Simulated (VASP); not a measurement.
# MgCd3 (P-6m2) in VASP: notebook, part 3 of 3

VASP 6.6.1.

## Step 4: Single point, PBEsol

This run uses another cell than the first one, of 22.96 Å³/atom, 1.049 times its volume.

INCAR reads:

```
SYSTEM = MgCd3
ALGO     = Normal         ! electronic algorithm
EDIFF    = 1E-6           ! SCF threshold, eV
ENCUT    = 520            ! plane-wave cutoff, eV
GGA      = PS             ! functional
ISIF     = 2              ! what is computed and relaxed
ISMEAR   = -1             ! smearing method
LASPH    = .TRUE.         ! aspherical terms in the spheres
LCHARG   = .FALSE.        ! write CHGCAR
LREAL    = .FALSE.        ! projectors in reciprocal space
LWAVE    = .FALSE.        ! write WAVECAR
NBANDS   = 27             ! bands
NELM     = 80             ! most SCF steps
PREC     = Accurate       ! precision mode
SIGMA    = 0.05           ! smearing width, eV
```

KPOINTS reads:

```
k-points
0
G
  8 8 3
  0 0 0
```

POSCAR reads:

```
MgCd3
1.0
    3.2110630966      0.0000000000      0.0000000000
   -1.6055315534      2.7808622180      0.0000000000
    0.0000000000      0.0000000000     10.2833447160
Mg Cd
1 3
Direct
    0.0000000000      0.0000000000      0.5000000000
    0.0000000000      0.0000000000      0.0000000000
    0.6666666667      0.3333333333      0.7477864600
    0.6666666667      0.3333333333      0.2522135400
```

Potentials or basis: VASP PAW PBE potentials, release 64 (Mg, Cd).

Run with:

```sh
$ cat potpaw_PBE.64/Mg/POTCAR potpaw_PBE.64/Cd/POTCAR > POTCAR
$ mpirun -np 1 vasp_std > vasp.out
```

OUTCAR:

```text
SYSTEM = MgCd3
   EDIFF = 1E-6
   ENCUT = 520
   GGA = PS
   ISIF = 2
   ISMEAR = -1
   LASPH = .TRUE.
   LREAL = .FALSE.
   NELM = 80
   PREC = Accurate

 ion  position               nearest neighbor table
   1  0.000  0.000  0.500-   3 3.15   4 3.15   3 3.15   4 3.15   3 3.15   4 3.15
   2  0.000  0.000  0.000-   3 3.19   4 3.19   3 3.19   4 3.19   3 3.19   4 3.19
   3  0.667  0.333  0.748-   1 3.15   1 3.15   1 3.15   2 3.19   2 3.19   2 3.19
   4  0.667  0.333  0.252-   1 3.15   1 3.15   1 3.15   2 3.19   2 3.19   2 3.19

  LATTYP: Found a hexagonal cell.
 ALAT       =     3.2110630966
 C/A-ratio  =     3.2024735755

  Lattice vectors:

 A1 = (   3.2110630966,   0.0000000000,   0.0000000000)
 A2 = (  -1.6055315534,   2.7808622180,   0.0000000000)
 A3 = (   0.0000000000,   0.0000000000,  10.2833447160)

Analysis of symmetry for initial positions (statically):
=====================================================================
 Subroutine PRICEL returns:
 Original cell was already a primitive cell.

 Routine SETGRP: Setting up the symmetry group for a
 hexagonal supercell.

 Subroutine GETGRP returns: Found 12 space group operations
 (whereof 12 operations were pure point group operations)
 out of a pool of 24 trial point group operations.

The static configuration has the point symmetry D_3h.

Analysis of symmetry for dynamics (positions and initial velocities):
=====================================================================
 Subroutine PRICEL returns:
 Original cell was already a primitive cell.

 Routine SETGRP: Setting up the symmetry group for a
 hexagonal supercell.

 Subroutine GETGRP returns: Found 12 space group operations
 (whereof 12 operations were pure point group operations)
[... 115 lines left out ...]
   EFERMI =   0.00;   METHOD = LEGACY
   ISMEAR =    -1;   SIGMA  =   0.05  broadening in eV -4-tet -1-fermi 0-gaus
   EFERMI_NEDOS =   21; number of points for ismear=-14 and -15
   IALGO  =     38    algorithm
   IMIX   =      4    mixing-type and parameters
     AMIX     =   0.40;   BMIX     =  1.00
     AMIX_MAG =   1.60;   BMIX_MAG =  1.00
  volume/ion in A,a.u.               =      22.96       154.92
  Fermi-wavevector in a.u.,A,eV,Ry     =   1.219968  2.305405 20.249851  1.488322
  Thomas-Fermi vector in A             =   2.355202
   LORBIT       =      0    0 simple, 1 ext, 2 COOP (PROOUT), +10 PAW based schemes
   GGA     = PS    functional components
   LHFCALC =     F    Hartree Fock is set to
   AEXX    =    0.0000 exact exchange contribution
   IVDW    =     0    specifies the selected vdW correction
   LEPSILON=     F    determine dielectric tensor
   LRPA    =     F    only Hartree local field effects (RPA)
 non-spin polarized calculation
  energy-cutoff  :      520.00
  volume of cell :       91.83
 maximum number of plane-waves:      2500
 NGX is ok and might be reduce to    24
   NGX = 11   NGY = 11   NGZ = 39

 number of electron      38.0000006 magnetization

 Free energy of the ion-electron system (eV)
  ---------------------------------------------------
  ext. energy  EPLUGINS =         0.00000000
  ---------------------------------------------------
  free energy    TOTEN  =        -5.40551190 eV

  energy without entropy =       -5.39131436  energy(sigma->0) =       -5.39841313

 E-fermi :   2.3187     XC(G=0): -10.3074

 val. band max:        2.2893529426   @ k =   0.5000   0.0000   0.0000
 cond. band min:       2.3266895111   @ k =   0.3750   0.1250   0.3333
 fundamental gap:      0.0373365685
 Fermi energy:         2.3187371735

 k-point     1 :       0.0000    0.0000    0.0000
  band No.  band energies     occupation
      1      -6.8974      2.00000
      2      -6.7344      2.00000
      3      -6.5784      2.00000
      4      -6.4972      2.00000
      5      -6.4972      2.00000
      6      -6.4968      2.00000
[... 589 lines left out ...]
     26       6.3218      0.00000
     27       7.6688      0.00000

------------------------ aborting loop because EDIFF is reached ----------------------------------------

  FORCE on cell =-STRESS in cart. coord.  units (eV):
  Direction    XX          YY          ZZ          XY          YZ          ZX
  --------------------------------------------------------------------------------------
  -------------------------------------------------------------------------------------
  Total       -2.1305480     -2.1305480     -2.5651407      0.0000000      0.0000000      0.0000000
  in kB      -37.1739924    -37.1739925    -44.7568041      0.0000001      0.0000000      0.0000000
  external PRESSURE =     -39.7015963 kB  Pullay stress =       0.0000000 kB

 VOLUME and BASIS-vectors are now :
 -----------------------------------------------------------------------------
  energy-cutoff  :      520.00
  volume of cell :       91.83
      direct lattice vectors                 reciprocal lattice vectors
     3.211063097  0.000000000  0.000000000     0.311423342  0.179800351  0.000000000
    -1.605531553  2.780862218  0.000000000     0.000000000  0.359600700  0.000000000
     0.000000000  0.000000000 10.283344716     0.000000000  0.000000000  0.097244625

 POSITION                                       TOTAL-FORCE (eV/Angst)
 -----------------------------------------------------------------------------------
      0.00000      0.00000      5.14167         0.000000     -0.000000      0.000000
      0.00000      0.00000      0.00000         0.000000     -0.000000      0.000000
      1.60553      0.92695      7.68975        -0.000000     -0.000000      0.043667
      1.60553      0.92695      2.59360        -0.000000      0.000000     -0.043667
 -----------------------------------------------------------------------------------
    total drift:                               -0.000000      0.000000      0.000000

  FREE ENERGIE OF THE ION-ELECTRON SYSTEM (eV)
  ---------------------------------------------------
  free  energy   TOTEN  =        -5.4055118973 eV

  energy  without entropy=       -5.3913143643  energy(sigma->0) =       -5.39841313
```

OSZICAR:

```text
N       E                     dE             d eps       ncg     rms          rms(c)
DAV:   1     0.271560007381E+03    0.27156E+03   -0.19400E+04  1088   0.134E+03
DAV:   2     0.250731868038E+01   -0.26905E+03   -0.25873E+03  1110   0.350E+02
DAV:   3    -0.568673344519E+01   -0.81941E+01   -0.81590E+01  1266   0.681E+01
DAV:   4    -0.571106211061E+01   -0.24329E-01   -0.24306E-01  1236   0.336E+00
DAV:   5    -0.571116126944E+01   -0.99159E-04   -0.99158E-04  1211   0.210E-01    0.421E+00
DAV:   6    -0.542501129001E+01    0.28615E+00   -0.10959E+00  1288   0.867E+00    0.380E+00
DAV:   7    -0.541263612133E+01    0.12375E-01   -0.40336E-02  1194   0.171E+00    0.253E+00
DAV:   8    -0.540556643068E+01    0.70697E-02   -0.11276E-02  1225   0.881E-01    0.165E-01
DAV:   9    -0.540550384559E+01    0.62585E-04   -0.62335E-04  1205   0.348E-01    0.711E-02
DAV:  10    -0.540550790139E+01   -0.40558E-05   -0.98274E-05  1265   0.941E-02    0.260E-02
DAV:  11    -0.540551184796E+01   -0.39466E-05   -0.14512E-05  1196   0.592E-02    0.687E-03
DAV:  12    -0.540551189728E+01   -0.49326E-07   -0.11325E-06   655   0.193E-02
   1 F= -.54055119E+01 E0= -.53984131E+01  d E =-.141975E-01
```

stdout:

```text
POSCAR found type information on POSCAR MgCd
 POSCAR found :  2 types and       4 ions
 scaLAPACK will be used
 -----------------------------------------------------------------------------
|                                                                             |
|                                                                             |
|     You enforced a specific xc type in the INCAR file but a different       |
|     I HOPE YOU KNOW WHAT YOU ARE DOING!                                     |
|                                                                             |
 -----------------------------------------------------------------------------

 LDA part: xc-table for (Slater+PW92), standard interpolation
 POSCAR, INCAR and KPOINTS ok, starting setup
 FFT: planning ... GRIDC
 FFT: planning ... GRID_SOFT
 FFT: planning ... GRID
 WAVECAR not read
 entering main loop
```

It took 15 s on 1 thread of Intel Xeon 6975P-C (Granite Rapids), shared host; peak memory 0.21 GiB.

Results:

```yaml
Free_energy: -5.4055 eV
Pressure: -4.0 GPa
Largest_force: 0.044 eV/Å
Band_gap_on_the_k_mesh: zero (band 19 reaches 3.52 eV, above the bottom of band 20 at 1.25 eV)
```

Forces in eV/Å, atoms in the order of the input:
```
Mg   0.000  0.000  0.000
Cd   0.000  0.000  0.000
Cd   0.000  0.000  0.044
Cd   0.000  0.000 -0.044
```

Stress tensor (GPa, compression positive):
```
-3.72  0.00  0.00
 0.00 -3.72  0.00
 0.00  0.00 -4.48
```

Caveat: the PAW data sets were made with another functional, which shifts forces and pressure a little.

## Step 5: Single point, PBEsol

This run uses another cell than the first one, of 23.49 Å³/atom, 1.073 times its volume.

INCAR reads:

```
  ALGO = Normal
  EDIFF = 1E-7
  ENCUT = 520
  GGA = PS
  ISIF = 2
  ISMEAR = -1
  LASPH = T
  LCHARG = T
  LELF = T
  LREAL = F
  LVHAR = T
  LWAVE = F
  NBANDS = 27
  NELM = 100
  PREC = Accurate
  SIGMA = 0.05
```

KPOINTS reads:

```
k-points
0
Gamma
  8 8 3
```

POSCAR reads:

```
MgCd3
1.0
    3.2357645527      0.0000000000      0.0000000000
   -1.6178822815      2.8022543065      0.0000000000
    0.0000000000      0.0000000000     10.3624504764
Mg Cd
1 3
Direct
    0.0000000000      0.0000000000      0.5000000000
    0.0000000000      0.0000000000      0.0000000000
    0.6666666667      0.3333333333      0.7477864600
    0.6666666667      0.3333333333      0.2522135400
```

Run with:

```sh
$ cat potpaw_PBE.64/Mg/POTCAR potpaw_PBE.64/Cd/POTCAR > POTCAR
$ mpirun -np 1 vasp_std > vasp.out
```

It took 19 s on 1 thread of Intel Xeon 6975P-C (Granite Rapids), shared host; peak memory 0.21 GiB.

The run converged. Its results:

- Free energy: -5.3481 eV
- Pressure: -4.6 GPa
- Largest force: 0.046 eV/Å
- Band gap on the k mesh: zero (band 19 reaches 3.35 eV, above the bottom of band 20 at 1.08 eV)

Forces in eV/Å, atoms in the order of the input:
```
Mg   0.000  0.000  0.000
Cd   0.000  0.000  0.000
Cd   0.000  0.000  0.046
Cd   0.000  0.000 -0.046
```

Stress tensor (GPa, compression positive):
```
-4.38  0.00  0.00
 0.00 -4.38  0.00
 0.00  0.00 -5.13
```

Levels at points of the mesh, in eV from the Fermi level:
| k point | band 17 | band 18 | band 19 | band 20 | band 21 | band 22 |
| --- | --- | --- | --- | --- | --- | --- |
| (0.00, 0.00, 0.00) | -6.49 | -5.96 | -1.79 | -1.08 | 5.65 | 6.41 |
| (0.50, 0.00, 0.00) | -2.37 | -1.36 | -1.27 | -0.74 | -0.04 | 3.00 |

Caveat: the PAW data sets were made with another functional, which shifts forces and pressure a little.

## Step 6: Overview

```tsv
cell	gap on the mesh (eV)	pressure (GPa)	largest force (eV/Å)
a = 3.160, b = 3.160, c = 10.121 Å, angles 90.0, 90.0, 120.0°, 4 atoms	none	-2.2	0.03
a = 3.186, b = 3.186, c = 10.203 Å, angles 90.0, 90.0, 120.0°, 4 atoms	none	-3.2	0.04
a = 3.211, b = 3.211, c = 10.283 Å, angles 90.0, 90.0, 120.0°, 4 atoms	none	-4.0	0.04
a = 3.236, b = 3.236, c = 10.362 Å, angles 90.0, 90.0, 120.0°, 4 atoms	none	-4.6	0.05
```

Alike in all rows: task single point; level PBEsol; potentials or basis VASP PAW PBE potentials, release 64 (Mg, Cd); no spin polarisation; k mesh 8 × 8 × 3; cutoff (eV) 520; smearing fermi-dirac 0.05 eV.

Caveats: the PAW data sets were made with another functional, which shifts forces and pressure a little.

Total energies depend on the potentials used, so only differences within one code and one set of settings carry meaning.
